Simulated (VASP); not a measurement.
# K2Pt (Fm-3m) in VASP: single point with PBEsol

Aim: the single point of K2Pt with PBEsol.

Everything below comes from runs of VASP 6.6.1. Logs are shortened: lines on timing, memory, paths and dates and some standing lists are left out, and cuts for length are marked.

## Step 1: The cell of the first run

It takes space group Fm-3m (No. 225, cubic). The conventional cell has a = 7.477 Å, b = 7.477 Å, c = 7.477 Å, α = 90.00°, β = 90.00°, γ = 90.00°. K (site symmetry -43m) has 4 Pt at 3.24 Å and 6 K at 3.74 Å within 4.3 Å. Pt (site symmetry m-3m) has 8 K at 3.24 Å within 4.3 Å.

## Step 2: Single point, PBEsol

Contents of INCAR:

```
SYSTEM = K2Pt
ALGO = Normal
EDIFF = 1E-7
ENCUT = 520
GGA = PS
ISIF = 2
ISMEAR = 0
LASPH = .True.
LCHARG = .False.
LREAL = .False.
LWAVE = .False.
NBANDS = 21
NELM = 60
PREC = Accurate
SIGMA = 0.01
```

Contents of KPOINTS:

```
k-points
0
Gamma
  6 6 6
  0 0 0
```

Contents of POSCAR:

```
K2Pt
1.0
    0.0000000000      3.7382798893      3.7382798893
    3.7382798893      0.0000000000      3.7382798893
    3.7382798893      3.7382798893      0.0000000000
K Pt
2 1
Direct
    0.7500000000      0.7500000000      0.7500000000
    0.2500000000      0.2500000000      0.2500000000
    0.0000000000      0.0000000000      0.0000000000
```

Potentials or basis: VASP PAW PBE potentials, release 64 (K_sv, Pt).

On the command line:

```bash
cat potpaw_PBE.64/K_sv/POTCAR potpaw_PBE.64/Pt/POTCAR > POTCAR
mpirun -np 1 vasp_std > vasp.out
```

OUTCAR:

```text
SYSTEM = K2Pt
   EDIFF = 1E-7
   ENCUT = 520
   GGA = PS
   ISIF = 2
   ISMEAR = 0
   LASPH = .True.
   LREAL = .False.
   NELM = 60
   PREC = Accurate

 ion  position               nearest neighbor table
   1  0.750  0.750  0.750-   3 3.24   3 3.24   3 3.24   3 3.24   2 3.74   2 3.74   2 3.74   2 3.74
                             2 3.74   2 3.74
   2  0.250  0.250  0.250-   3 3.24   3 3.24   3 3.24   3 3.24   1 3.74   1 3.74   1 3.74   1 3.74
                             1 3.74   1 3.74
   3  0.000  0.000  0.000-   1 3.24   1 3.24   1 3.24   1 3.24   2 3.24   2 3.24   2 3.24   2 3.24

  LATTYP: Found a face centered cubic cell.
 ALAT       =     7.4765597786

  Lattice vectors:

 A1 = (   0.0000000000,   3.7382798893,   3.7382798893)
 A2 = (   3.7382798893,   0.0000000000,   3.7382798893)
 A3 = (   3.7382798893,   3.7382798893,   0.0000000000)

Analysis of symmetry for initial positions (statically):
=====================================================================
 Subroutine PRICEL returns:
 Original cell was already a primitive cell.

 Routine SETGRP: Setting up the symmetry group for a
 face centered cubic supercell.

 Subroutine GETGRP returns: Found 48 space group operations
 (whereof 48 operations were pure point group operations)
 out of a pool of 48 trial point group operations.

The static configuration has the point symmetry O_h .

Analysis of symmetry for dynamics (positions and initial velocities):
=====================================================================
 Subroutine PRICEL returns:
 Original cell was already a primitive cell.

 Routine SETGRP: Setting up the symmetry group for a
 face centered cubic supercell.

 Subroutine GETGRP returns: Found 48 space group operations
 (whereof 48 operations were pure point group operations)
 out of a pool of 48 trial point group operations.

The dynamic configuration has the point symmetry O_h .

 Subroutine INISYM returns: Found 48 space group operations
 (whereof 48 operations are pure point group operations),
 and found     1 'primitive' translations

----------------------------------------------------------------------------------------

                                     Primitive cell

  volume of cell :     104.4830

  direct lattice vectors                    reciprocal lattice vectors
     0.000000000  3.738279889  3.738279889    -0.133751355  0.133751355  0.133751355
     3.738279889  0.000000000  3.738279889     0.133751355 -0.133751355  0.133751355
[... 77 lines left out ...]
   NELM   =     60;   NELMIN=  2; NELMDL= -5     # of ELM steps
   EDIFF  = 0.1E-06   stopping-criterion for ELM
   LREAL  =      F    real-space projection
   EDIFFG = 0.1E-05   stopping-criterion for IOM
   NSW    =      0    number of steps for IOM
   IBRION =     -1    ionic relax: 0-MD 1-quasi-New 2-CG
   NFREE  =      0    steps in history (QN), initial steepest desc. (CG)
   ISIF   =      2    stress and relaxation
   ISYM   =      2    0-nonsym 1-usesym 2-fastsym
   POTIM  = 0.5000    time-step for ionic-motion
   TEBEG  =    0.0;   TEEND  =   0.0 temperature during run
   PSTRESS=    0.0 pullay stress
   NELECT =      28.0000    total number of electrons
   NUPDOWN=      -1.0000    fix difference up-down
   EMIN   =  10.00;   EMAX   =-10.00  energy-range for DOS
   EFERMI =   0.00;   METHOD = LEGACY
   ISMEAR =     0;   SIGMA  =   0.01  broadening in eV -4-tet -1-fermi 0-gaus
   EFERMI_NEDOS =   21; number of points for ismear=-14 and -15
   IALGO  =     38    algorithm
   IMIX   =      4    mixing-type and parameters
     AMIX     =   0.40;   BMIX     =  1.00
     AMIX_MAG =   1.60;   BMIX_MAG =  1.00
  volume/ion in A,a.u.               =      34.83       235.03
  Fermi-wavevector in a.u.,A,eV,Ry     =   1.055470  1.994548 15.157107  1.114016
  Thomas-Fermi vector in A             =   2.190669
   LORBIT       =      0    0 simple, 1 ext, 2 COOP (PROOUT), +10 PAW based schemes
   GGA     = PS    functional components
   LHFCALC =     F    Hartree Fock is set to
   AEXX    =    0.0000 exact exchange contribution
   IVDW    =     0    specifies the selected vdW correction
   LEPSILON=     F    determine dielectric tensor
   LRPA    =     F    only Hartree local field effects (RPA)
 non-spin polarized calculation
 Gauss-broadening in eV      SIGMA  =   0.01
  energy-cutoff  :      520.00
  volume of cell :      104.48
 maximum number of plane-waves:      2838
   NGX = 19   NGY = 19   NGZ = 19

 number of electron      28.0000001 magnetization

 Free energy of the ion-electron system (eV)
  ---------------------------------------------------
  ext. energy  EPLUGINS =         0.00000000
  ---------------------------------------------------
  free energy    TOTEN  =        -8.77557490 eV

  energy without entropy =       -8.77557490  energy(sigma->0) =       -8.77557490

 E-fermi :   0.4132     XC(G=0):  -7.8959

 val. band max:        0.3574356337   @ k =   0.5000   0.5000   0.0000
 cond. band min:       1.7497677413   @ k =   0.5000   0.0000   0.0000
 fundamental gap:      1.3923321077
 Fermi energy:         0.4132001693

 k-point     1 :       0.0000    0.0000    0.0000
  band No.  band energies     occupation
      1     -29.1401      2.00000
      2     -29.0627      2.00000
      3     -12.8262      2.00000
      4     -12.8262      2.00000
      5     -12.8262      2.00000
      6     -12.5772      2.00000
[... 373 lines left out ...]
     20       6.7433      0.00000
     21       7.2562      0.00000

------------------------ aborting loop because EDIFF is reached ----------------------------------------

  FORCE on cell =-STRESS in cart. coord.  units (eV):
  Direction    XX          YY          ZZ          XY          YZ          ZX
  --------------------------------------------------------------------------------------
  -------------------------------------------------------------------------------------
  Total        0.0281697      0.0281697      0.0281697      0.0000000      0.0000000     -0.0000000
  in kB        0.4319636      0.4319636      0.4319636      0.0000000      0.0000000     -0.0000000
  external PRESSURE =       0.4319636 kB  Pullay stress =       0.0000000 kB

 VOLUME and BASIS-vectors are now :
 -----------------------------------------------------------------------------
  energy-cutoff  :      520.00
  volume of cell :      104.48
      direct lattice vectors                 reciprocal lattice vectors
     0.000000000  3.738279889  3.738279889    -0.133751355  0.133751355  0.133751355
     3.738279889  0.000000000  3.738279889     0.133751355 -0.133751355  0.133751355
     3.738279889  3.738279889  0.000000000     0.133751355  0.133751355 -0.133751355

 POSITION                                       TOTAL-FORCE (eV/Angst)
 -----------------------------------------------------------------------------------
      5.60742      5.60742      5.60742         0.000000      0.000000      0.000000
      1.86914      1.86914      1.86914        -0.000000     -0.000000     -0.000000
      0.00000      0.00000      0.00000         0.000000      0.000000      0.000000
 -----------------------------------------------------------------------------------
    total drift:                               -0.000000     -0.000000      0.000000

  FREE ENERGIE OF THE ION-ELECTRON SYSTEM (eV)
  ---------------------------------------------------
  free  energy   TOTEN  =        -8.7755748977 eV

  energy  without entropy=       -8.7755748977  energy(sigma->0) =       -8.77557490
```

stdout:

```text
POSCAR found type information on POSCAR K Pt
 POSCAR found :  2 types and       3 ions
 scaLAPACK will be used
 -----------------------------------------------------------------------------
|                                                                             |
|                                                                             |
|     You enforced a specific xc type in the INCAR file but a different       |
|     I HOPE YOU KNOW WHAT YOU ARE DOING!                                     |
|                                                                             |
 -----------------------------------------------------------------------------

 LDA part: xc-table for (Slater+PW92), standard interpolation
 POSCAR, INCAR and KPOINTS ok, starting setup
 FFT: planning ... GRIDC
 FFT: planning ... GRID_SOFT
 FFT: planning ... GRID
 WAVECAR not read
 entering main loop
```

Run time: 25 s. Hardware: 1 thread of AMD EPYC 9R45 (Zen 5), shared host; peak memory 0.22 GiB.

Results:

| Property | Result |
| --- | --- |
| Free energy | -8.7756 eV |
| Pressure | 0.0 GPa |
| Band gap on the k mesh | 1.39 eV (least direct gap 1.46 eV) |

Levels at points of the mesh, in eV from the valence-band top:
| k point | band 11 | band 12 | band 13 | band 14 | band 15 | band 16 | band 17 | band 18 |
| --- | --- | --- | --- | --- | --- | --- | --- | --- |
| (0.00, 0.00, 0.00) | -0.21 | -0.05 | -0.05 | -0.05 | 3.54 | 3.54 | 3.54 | 5.68 |
| (0.50, 0.00, 0.00) | -0.16 | -0.14 | -0.07 | -0.07 | 1.39 | 4.24 | 4.24 | 6.20 |
| (0.50, 0.50, 0.00) | -0.34 | -0.05 | -0.05 | 0.00 | 1.63 | 3.83 | 4.29 | 4.29 |

Caveat: the PAW data sets were made with another functional, which shifts forces and pressure a little; spin-orbit coupling is left out, which moves the levels of the heavy elements. A k mesh can miss the band edges.
